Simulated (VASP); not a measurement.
## Vibrations of Bi2Te2Se: a test of the settings

Aim: test the modes of Bi2Te2Se against the numerical settings. The starting structure is a computed structure from the Materials Project.

Program: VASP 6.6.1. Level of theory: Kohn-Sham DFT with plane waves and PAW; LDA. Results are calculated unless marked as measured.

## (1) Starting point

Symmetry: R-3m, No. 166, trigonal system. The conventional cell has a = 4.322 Å, b = 4.322 Å, c = 31.757 Å, α = 90.00°, β = 90.00°, γ = 120.00°. Nearest to Bi lie 3 Te at 3.05 Å and 3 Se at 3.11 Å. Nearest to Te lie 3 Bi at 3.05 Å. Nearest to Se lie 6 Bi at 3.11 Å. Farther neighbours and most contacts between anions are not listed.

Coordinates:

```xyz
5
Lattice="-4.3219 0.0000 0.0000 2.1610 -3.7429 0.0000 2.1610 1.2476 10.5856" Properties=species:S:1:pos:R:3 pbc="T T T"
Bi   -2.1610   -1.2476    1.8542
Bi    2.1610   -1.2476    8.7314
Te    0.0000   -2.4953    3.6120
Te    0.0000    0.0000    6.9736
Se    0.0000    0.0000    0.0000
```

## (2) Reference modes

The cell comes from a relaxation at this level, not shown (154.03 Å³).

INCAR

```
SYSTEM = Bi2Te2Se
PREC = Accurate
ENCUT = 450
EDIFF = 1E-08
NELM = 100
ISMEAR = 0
SIGMA = 0.03
LREAL = .FALSE.
ALGO = Normal
GGA = CA
NBANDS = 30
LORBIT = 11
LWAVE = .FALSE.
LCHARG = .FALSE.
KPAR = 8
IBRION = 6
NFREE = 2
POTIM = 0.015
NSW = 1
ISIF = 2
```

POSCAR

```
Bi2Te2Se
1.0
   -4.2678582106      0.0000000000      0.0000000000
    2.1339291053     -3.6960736302      0.0000000000
    2.1339291053      1.2320245434      9.7643333947
Bi Te Se
2 2 1
Direct
    0.7898669233      0.3949334617      0.1848003850
    0.2101330767      0.6050665383      0.8151996150
    0.5766715392      0.7883357695      0.3650073087
    0.4233284608      0.2116642305      0.6349926913
    0.0000000000      0.0000000000      0.0000000000
```

KPOINTS

```
Automatic mesh
0
Gamma
6 6 6
0 0 0
```

The projector-augmented-wave data sets are Bi_d, Te and Se (LDA family, release 64).

Launch:

```
mpirun -np 8 vasp_std
```

What it wrote:

```text
[banner, memory and clock lines left out]
running    8 mpi-ranks, on    1 nodes
 distrk:  each k-point on    1 cores,    8 groups
 distr:  one band on    1 cores,    1 groups

 POSCAR found type information on POSCAR BiTeSe
 POSCAR found :  3 types and       5 ions
|                                                                             |
|           W    W    AA    RRRRR   N    N  II  N    N   GGGG   !!!           |
|           W    W   A  A   R    R  NN   N  II  NN   N  G    G  !!!           |
|           W    W  A    A  R    R  N N  N  II  N N  N  G       !!!           |
|           W WW W  AAAAAA  RRRRR   N  N N  II  N  N N  G  GGG   !            |
|           WW  WW  A    A  R   R   N   NN  II  N   NN  G    G                |
|           W    W  A    A  R    R  N    N  II  N    N   GGGG   !!!           |
|                                                                             |
|     For optimal performance we recommend to set                             |
|       NCORE = 2 up to number-of-cores-per-socket                            |
|     NCORE specifies how many cores store one orbital (NPAR=cpu/NCORE).      |
|     This setting can greatly improve the performance of VASP for DFT.       |
|     The default, NCORE=1 might be grossly inefficient on modern             |
|     multi-core architectures or massively parallel machines. Do your        |
|     Unfortunately you need to use the default for GW and RPA                |
|     calculations (for HF NCORE is supported but not extensively tested      |
|     yet).                                                                   |
|                                                                             |

 LDA part: xc-table for (Slater(with rela. corr.)+CA(PZ))
 , standard interpolation
 POSCAR, INCAR and KPOINTS ok, starting setup
 FFT: planning ... GRIDC
 FFT: planning ... GRID_SOFT
 FFT: planning ... GRID
 WAVECAR not read
 entering main loop
       N       E                     dE             d eps       ncg     rms          rms(c)
DAV:   1     0.423733789102E+03    0.42373E+03   -0.20631E+04  1920   0.143E+03
DAV:   2     0.229195712599E+02   -0.40081E+03   -0.38734E+03  2078   0.382E+02
DAV:   3    -0.207954074168E+02   -0.43715E+02   -0.41668E+02  2430   0.140E+02
DAV:   4    -0.226401525385E+02   -0.18447E+01   -0.18258E+01  2228   0.302E+01
DAV:   5    -0.227261458648E+02   -0.85993E-01   -0.85956E-01  2592   0.657E+00    0.763E+00
DAV:   6    -0.223120649242E+02    0.41408E+00   -0.64887E-01  2416   0.544E+00    0.547E+00
DAV:   7    -0.223114748578E+02    0.59007E-03   -0.28733E-01  2390   0.221E+00    0.121E+00
DAV:   8    -0.223046501793E+02    0.68247E-02   -0.25225E-02  2196   0.117E+00    0.484E-01
DAV:   9    -0.223049392395E+02   -0.28906E-03   -0.88806E-03  2116   0.431E-01    0.776E-02
DAV:  10    -0.223048138623E+02    0.12538E-03   -0.51071E-04  2474   0.161E-01    0.368E-02
DAV:  11    -0.223048264009E+02   -0.12539E-04   -0.15211E-04  2152   0.566E-02    0.320E-02
DAV:  12    -0.223048265606E+02   -0.15968E-06   -0.23782E-05  2540   0.287E-02    0.127E-02
DAV:  13    -0.223048268661E+02   -0.30549E-06   -0.22900E-06  2502   0.892E-03    0.579E-03
DAV:  14    -0.223048266150E+02    0.25113E-06   -0.47221E-07  2334   0.558E-03    0.154E-03
DAV:  15    -0.223048266234E+02   -0.84292E-08   -0.19782E-07  1850   0.179E-03    0.571E-04
DAV:  16    -0.223048266209E+02    0.24520E-08   -0.11822E-08  1332   0.949E-04
   1 F= -.22304827E+02 E0= -.22304822E+02  d E =-.891176E-05
[... from here on, the cycles between the ionic steps are left out ...]
   2 F= -.22304490E+02 E0= -.22304486E+02  d E =-.896884E-05
   3 F= -.22304479E+02 E0= -.22304475E+02  d E =-.897043E-05
   4 F= -.22303975E+02 E0= -.22303973E+02  d E =-.434060E-05
   5 F= -.22303917E+02 E0= -.22303911E+02  d E =-.110170E-04
   6 F= -.22304381E+02 E0= -.22304377E+02  d E =-.885537E-05
   7 F= -.22304381E+02 E0= -.22304377E+02  d E =-.886329E-05
   8 F= -.22304126E+02 E0= -.22304121E+02  d E =-.105710E-04
   9 F= -.22304130E+02 E0= -.22304127E+02  d E =-.592704E-05
  10 F= -.22304485E+02 E0= -.22304480E+02  d E =-.893011E-05
  11 F= -.22304485E+02 E0= -.22304480E+02  d E =-.892907E-05
  12 F= -.22304338E+02 E0= -.22304334E+02  d E =-.833518E-05
 Finite differences progress:
  Degree of freedom:   6/  6
  Displacement:        1/  2
  Total:              11/ 12
 bond charge predicted
       N       E                     dE             d eps       ncg     rms          rms(c)
DAV:   1    -0.223020800132E+02    0.22585E-02   -0.75311E-01  1920   0.278E+00    0.235E-01
DAV:   2    -0.223043766959E+02   -0.22967E-02   -0.28726E-02  2356   0.841E-01    0.698E-02
DAV:   3    -0.223043537999E+02    0.22896E-04   -0.92434E-04  2574   0.351E-01    0.610E-02
DAV:   4    -0.223043477483E+02    0.60515E-05   -0.11823E-04  2266   0.622E-02    0.522E-02
DAV:   5    -0.223043382420E+02    0.95063E-05   -0.35353E-05  2118   0.611E-02    0.133E-02
DAV:   6    -0.223043385699E+02   -0.32790E-06   -0.71648E-06  2180   0.224E-02    0.551E-03
DAV:   7    -0.223043384671E+02    0.10288E-06   -0.76022E-07  2558   0.154E-02    0.253E-03
DAV:   8    -0.223043384770E+02   -0.99144E-08   -0.23731E-07  2388   0.331E-03    0.969E-04
DAV:   9    -0.223043384748E+02    0.21746E-08   -0.19923E-08  1474   0.252E-03
  13 F= -.22304338E+02 E0= -.22304334E+02  d E =-.833524E-05
 Finite differences progress:
  Degree of freedom:   6/  6
  Displacement:        2/  2
  Total:              12/ 12
```

Run time: 5.3 min. Hardware: 8 MPI ranks of AMD EPYC 7R43, shared host; peak memory 5.5 GiB; 43 min of CPU time.

Lines that name or quote the potential files are left out of all logs, and their timing lines are given in words.

OUTCAR, selected parts (step 2):

```text
ion  position               nearest neighbor table
   1  0.790  0.395  0.185-   3 3.03   3 3.03   3 3.03   5 3.05   5 3.05   5 3.05
   2  0.210  0.605  0.815-   4 3.03   4 3.03   4 3.03   5 3.05   5 3.05   5 3.05
   3  0.577  0.788  0.365-   1 3.03   1 3.03   1 3.03   4 3.61   4 3.61   4 3.61
   4  0.423  0.212  0.635-   2 3.03   2 3.03   2 3.03   3 3.61   3 3.61   3 3.61
   5  0.000  0.000  0.000-   1 3.05   2 3.05   1 3.05   2 3.05   2 3.05   1 3.05

  LATTYP: Found a trigonal (rhomboedric) cell.
 ALAT       =    10.0704391436
 COS(alpha) =     0.9101965232

 Subroutine GETGRP returns: Found 12 space group operations
 (whereof 12 operations were pure point group operations)

The static configuration has the point symmetry D_3d.

 Found     32 irreducible k-points:

   k-points           NKPTS =     32   k-points in BZ     NKDIM =     32   number of bands    NBANDS=     30

   dimension x,y,z NGX =    30 NGY =   30 NGZ =   70
   dimension x,y,z NGXF=    60 NGYF=   60 NGZF=  140

   ENCUT  =  450.0 eV  33.07 Ry    5.75 a.u.   7.38  7.38 17.42*2*pi/ulx,y,z

   NELECT =      48.0000    total number of electrons

 k-points in reciprocal lattice and weights: Automatic mesh
   0.00000000  0.00000000  0.00000000       0.005
   0.16666667 -0.00000000  0.00000000       0.028
   0.33333333 -0.00000000  0.00000000       0.028
   0.50000000  0.00000000 -0.00000000       0.014
   0.00000000  0.16666667  0.00000000       0.028
   0.16666667  0.16666667  0.00000000       0.056
   0.33333333  0.16666667  0.00000000       0.056
   0.00000000  0.33333333  0.00000000       0.028
   0.16666667  0.33333333  0.00000000       0.056
[...]
0.16666667  0.16666667  0.33333333       0.028
   0.00000000  0.00000000  0.50000000       0.005

 average (electrostatic) potential at core
       1-105.1291       2-105.1120       3 -88.9678       4 -88.9357       5 -58.1532

 E-fermi :   6.2084

 k-point     1 :       0.0000    0.0000    0.0000
  band No.  band energies     occupation
    ...
     20       4.5871      2.00000
     21       4.5871      2.00000
     22       5.2310      2.00000
     23       5.2310      2.00000
     24       6.1570      1.98458
     25       6.2598      0.01542
     26       6.9306      0.00000
     27       6.9306      0.00000
     28       8.1391      0.00000
     29       8.5222      0.00000
    ...

 k-point     2 :       0.1667   -0.0000    0.0000
  band No.  band energies     occupation
    ...
     20       4.4776      2.00000
     21       4.6079      2.00000
     22       4.7667      2.00000
     23       5.1467      2.00000
     24       5.6062      2.00000
     25       7.2553      0.00000
     26       7.5738      0.00000
     27       7.6408      0.00000
     28       8.3935      0.00000
     29       8.6534      0.00000
    ...

 k-point     3 :       0.3333   -0.0000    0.0000
  band No.  band energies     occupation
    ...
     20       3.7363      2.00000
     21       4.0679      2.00000
     22       4.4297      2.00000
     23       4.5200      2.00000
     24       4.5464      2.00000
     25       7.8439      0.00000
     26       8.3505      0.00000
     27       8.6512      0.00000
     28       8.9162      0.00000
     29       8.9958      0.00000
    ...

  Total       -0.0038829     -0.0038829     -0.0023623      0.0000000      0.0000000      0.0000000
  in kB       -0.0403901     -0.0403901     -0.0245728      0.0000000      0.0000000      0.0000000
  external PRESSURE =      -0.0351177 kB  Pullay stress =       0.0000000 kB

  energy-cutoff  :      450.00
  volume of cell :      154.03
      direct lattice vectors                 reciprocal lattice vectors
    -4.267858211  0.000000000  0.000000000    -0.234309565 -0.135278690  0.068275697
     2.133929105 -3.696073630  0.000000000     0.000000000 -0.270557381  0.034137848
     2.133929105  1.232024543  9.764333395     0.000000000  0.000000000  0.102413545

 POSITION                                       TOTAL-FORCE (eV/Angst)
 -----------------------------------------------------------------------------------
     -2.13393     -1.23202      1.80445         0.000000      0.000000     -0.016491
      2.13393     -1.23202      7.95988        -0.000000     -0.000000     -0.021236
     -0.00000     -2.46405      3.56405        -0.000000      0.000000     -0.013679
      0.00000     -0.00000      6.20028        -0.000000      0.000000     -0.013647
      0.00000      0.00000     -0.01500         0.000000     -0.000000      0.065053
 -----------------------------------------------------------------------------------
    total drift:                               -0.000004     -0.000002      0.000189

  FREE ENERGIE OF THE ION-ELECTRON SYSTEM (eV)
  ---------------------------------------------------
  free  energy   TOTEN  =       -22.3043384748 eV

  energy  without entropy=      -22.3043301396  energy(sigma->0) =      -22.30433431

 Eigenvectors and eigenvalues of the dynamical matrix
 ----------------------------------------------------

   1 f  =    4.503495 THz    28.296294 2PiTHz  150.220427 cm-1    18.624951 meV
             X         Y         Z           dx          dy          dz
     -2.133929 -1.232025  1.804453    -0.000000    0.000000    0.474747
      2.133929 -1.232025  7.959881     0.000000    0.000000   -0.474747
     -0.000000 -2.464049  3.564053    -0.000000    0.000000   -0.524037
      0.000000 -0.000000  6.200280    -0.000000    0.000000    0.524037
      0.000000  0.000000  0.000000     0.000000   -0.000000    0.000000

   2 f  =    4.072531 THz    25.588465 2PiTHz  135.845000 cm-1    16.842626 meV
             X         Y         Z           dx          dy          dz
     -2.133929 -1.232025  1.804453    -0.000000   -0.000000    0.378891
      2.133929 -1.232025  7.959881    -0.000000   -0.000000    0.378891
     -0.000000 -2.464049  3.564053     0.000000    0.000000   -0.574605
      0.000000 -0.000000  6.200280     0.000000    0.000000   -0.574605
      0.000000  0.000000  0.000000    -0.000000   -0.000000    0.229220

   3 f  =    3.860874 THz    24.258586 2PiTHz  128.784889 cm-1    15.967284 meV
             X         Y         Z           dx          dy          dz
     -2.133929 -1.232025  1.804453    -0.000000   -0.000000    0.280748
      2.133929 -1.232025  7.959881    -0.000000   -0.000000    0.280748
     -0.000000 -2.464049  3.564053     0.000000   -0.000000    0.002060
      0.000000 -0.000000  6.200280     0.000000   -0.000000    0.002060
      0.000000  0.000000  0.000000    -0.000000    0.000000   -0.917798

   4 f  =    3.544231 THz    22.269063 2PiTHz  118.222836 cm-1    14.657757 meV
             X         Y         Z           dx          dy          dz
     -2.133929 -1.232025  1.804453    -0.000001    0.092443   -0.000000
      2.133929 -1.232025  7.959881    -0.000001    0.092443    0.000000
     -0.000000 -2.464049  3.564053     0.000004   -0.427222    0.000000
      0.000000 -0.000000  6.200280     0.000004   -0.427222   -0.000000
      0.000000  0.000000  0.000000    -0.000007    0.786048    0.000000

   5 f  =    3.544231 THz    22.269063 2PiTHz  118.222836 cm-1    14.657757 meV
             X         Y         Z           dx          dy          dz
     -2.133929 -1.232025  1.804453     0.092443    0.000001    0.000000
      2.133929 -1.232025  7.959881     0.092443    0.000001    0.000000
     -0.000000 -2.464049  3.564053    -0.427222   -0.000004   -0.000000
      0.000000 -0.000000  6.200280    -0.427222   -0.000004   -0.000000
      0.000000  0.000000  0.000000     0.786048    0.000007   -0.000000

   6 f  =    3.412149 THz    21.439161 2PiTHz  113.817023 cm-1    14.111506 meV
             X         Y         Z           dx          dy          dz
     -2.133929 -1.232025  1.804453    -0.000004    0.373296    0.000000
      2.133929 -1.232025  7.959881     0.000004   -0.373296   -0.000000
     -0.000000 -2.464049  3.564053     0.000006   -0.600541    0.000000
      0.000000 -0.000000  6.200280    -0.000006    0.600541   -0.000000
      0.000000  0.000000  0.000000     0.000000    0.000000    0.000000

   7 f  =    3.412149 THz    21.439161 2PiTHz  113.817023 cm-1    14.111506 meV
             X         Y         Z           dx          dy          dz
     -2.133929 -1.232025  1.804453     0.373296    0.000004   -0.000000
      2.133929 -1.232025  7.959881    -0.373296   -0.000004    0.000000
     -0.000000 -2.464049  3.564053    -0.600541   -0.000006   -0.000000
      0.000000 -0.000000  6.200280     0.600541    0.000006    0.000000
      0.000000  0.000000  0.000000     0.000000    0.000000    0.000000

   8 f  =    2.439026 THz    15.324853 2PiTHz   81.357155 cm-1    10.086997 meV
             X         Y         Z           dx          dy          dz
     -2.133929 -1.232025  1.804453     0.000005    0.463065    0.000000
      2.133929 -1.232025  7.959881     0.000005    0.463065   -0.000000
     -0.000000 -2.464049  3.564053    -0.000004   -0.383704    0.000000
      0.000000 -0.000000  6.200280    -0.000004   -0.383704   -0.000000
      0.000000  0.000000  0.000000    -0.000005   -0.526008   -0.000000

   9 f  =    2.439026 THz    15.324853 2PiTHz   81.357155 cm-1    10.086997 meV
             X         Y         Z           dx          dy          dz
     -2.133929 -1.232025  1.804453     0.463065   -0.000005    0.000000
      2.133929 -1.232025  7.959881     0.463065   -0.000005    0.000000
     -0.000000 -2.464049  3.564053    -0.383704    0.000004    0.000000
      0.000000 -0.000000  6.200280    -0.383704    0.000004   -0.000000
      0.000000  0.000000  0.000000    -0.526008    0.000005    0.000000

  10 f  =    1.942196 THz    12.203177 2PiTHz   64.784681 cm-1     8.032273 meV
             X         Y         Z           dx          dy          dz
     -2.133929 -1.232025  1.804453    -0.000000   -0.000000   -0.524037
      2.133929 -1.232025  7.959881     0.000000   -0.000000    0.524037
     -0.000000 -2.464049  3.564053    -0.000000   -0.000000   -0.474747
      0.000000 -0.000000  6.200280     0.000000   -0.000000    0.474747
      0.000000  0.000000  0.000000     0.000000   -0.000000    0.000000

  11 f  =    1.238354 THz     7.780808 2PiTHz   41.307043 cm-1     5.121418 meV
             X         Y         Z           dx          dy          dz
     -2.133929 -1.232025  1.804453     0.000003    0.600541   -0.000000
      2.133929 -1.232025  7.959881    -0.000003   -0.600541    0.000000
     -0.000000 -2.464049  3.564053     0.000002    0.373296   -0.000000
      0.000000 -0.000000  6.200280    -0.000002   -0.373296    0.000000
      0.000000  0.000000  0.000000     0.000000   -0.000000   -0.000000

  12 f  =    1.238354 THz     7.780808 2PiTHz   41.307043 cm-1     5.121418 meV
             X         Y         Z           dx          dy          dz
     -2.133929 -1.232025  1.804453     0.600541   -0.000003   -0.000000
      2.133929 -1.232025  7.959881    -0.600541    0.000003    0.000000
     -0.000000 -2.464049  3.564053     0.373296   -0.000002   -0.000000
      0.000000 -0.000000  6.200280    -0.373296    0.000002    0.000000
      0.000000  0.000000  0.000000    -0.000000   -0.000000    0.000000

  13 f/i=    0.001867 THz     0.011730 2PiTHz    0.062273 cm-1     0.007721 meV
             X         Y         Z           dx          dy          dz
     -2.133929 -1.232025  1.804453     0.000000   -0.000000   -0.526899
      2.133929 -1.232025  7.959881     0.000000   -0.000000   -0.526899
     -0.000000 -2.464049  3.564053     0.000000   -0.000000   -0.412098
      0.000000 -0.000000  6.200280     0.000000   -0.000000   -0.412098
      0.000000  0.000000  0.000000     0.000000   -0.000000   -0.324199

  14 f/i=    0.004115 THz     0.025853 2PiTHz    0.137249 cm-1     0.017017 meV
             X         Y         Z           dx          dy          dz
     -2.133929 -1.232025  1.804453     0.526320    0.003640    0.000000
      2.133929 -1.232025  7.959881     0.526320    0.003640    0.000000
     -0.000000 -2.464049  3.564053     0.412607    0.002853    0.000000
      0.000000 -0.000000  6.200280     0.412607    0.002853    0.000000
      0.000000  0.000000  0.000000     0.324714    0.002245    0.000000

  15 f/i=    0.004115 THz     0.025853 2PiTHz    0.137249 cm-1     0.017017 meV
             X         Y         Z           dx          dy          dz
     -2.133929 -1.232025  1.804453    -0.003640    0.526320   -0.000000
      2.133929 -1.232025  7.959881    -0.003640    0.526320   -0.000000
     -0.000000 -2.464049  3.564053    -0.002853    0.412607   -0.000000
      0.000000 -0.000000  6.200280    -0.002853    0.412607   -0.000000
      0.000000  0.000000  0.000000    -0.002245    0.324714   -0.000000

 ELASTIC MODULI CONTR FROM IONIC RELAXATION (kBar)
 Direction    XX          YY          ZZ          XY          YZ          ZX
 --------------------------------------------------------------------------------
 XX        -174.2654    -40.7815   -191.4123     -0.0000    138.7881      0.0000
 YY         -40.7815   -174.2654   -191.4123     -0.0000   -138.7881      0.0000
 ZZ        -191.4123   -191.4123   -341.3508     -0.0000      0.0000      0.0000
 XY          -0.0000     -0.0000     -0.0000    -66.7419      0.0000    138.7882
 YZ         138.7881   -138.7881      0.0000      0.0000   -290.9124     -0.0000
 ZX           0.0000      0.0000      0.0000    138.7882     -0.0000   -290.9127
 --------------------------------------------------------------------------------

 total charge
# of ion       s       p       d       tot
------------------------------------------
    1        1.604   1.149   9.952  12.705
    2        1.604   1.149   9.952  12.705
    3        1.413   1.925   0.030   3.367
    4        1.413   1.925   0.030   3.367
    5        1.486   2.301   0.024   3.811
--------------------------------------------------
tot          7.520   8.447  19.987  35.955

[... 3 further parts left out ...]
```

The last energy, forces, stress and levels in OUTCAR belong to the last displaced cell, not to the cell of POSCAR.

Reference: the zone-centre modes are A1g (2) 150.2, A2u (2) 135.8, A2u (1) 128.8, Eu (2) 118.2, Eg (2) 113.8, Eu (1) 81.4, A1g (1) 64.8, Eg (1) 41.3 cm⁻¹.

[end of part 1 of 2]

[Lines on the potential files, build, host, timing and source positions are cut from VASP's logs without a mark.]

[Logs are printed without paths, hosts, clocks, repeated set-up lines and the standing remarks that a program may print on its own settings, such as how far it seeks lower states.]

[Hosts, paths, dates, database ids (printed as entryN), source tags and the programs' standing remarks are cut or masked in the printed files.]
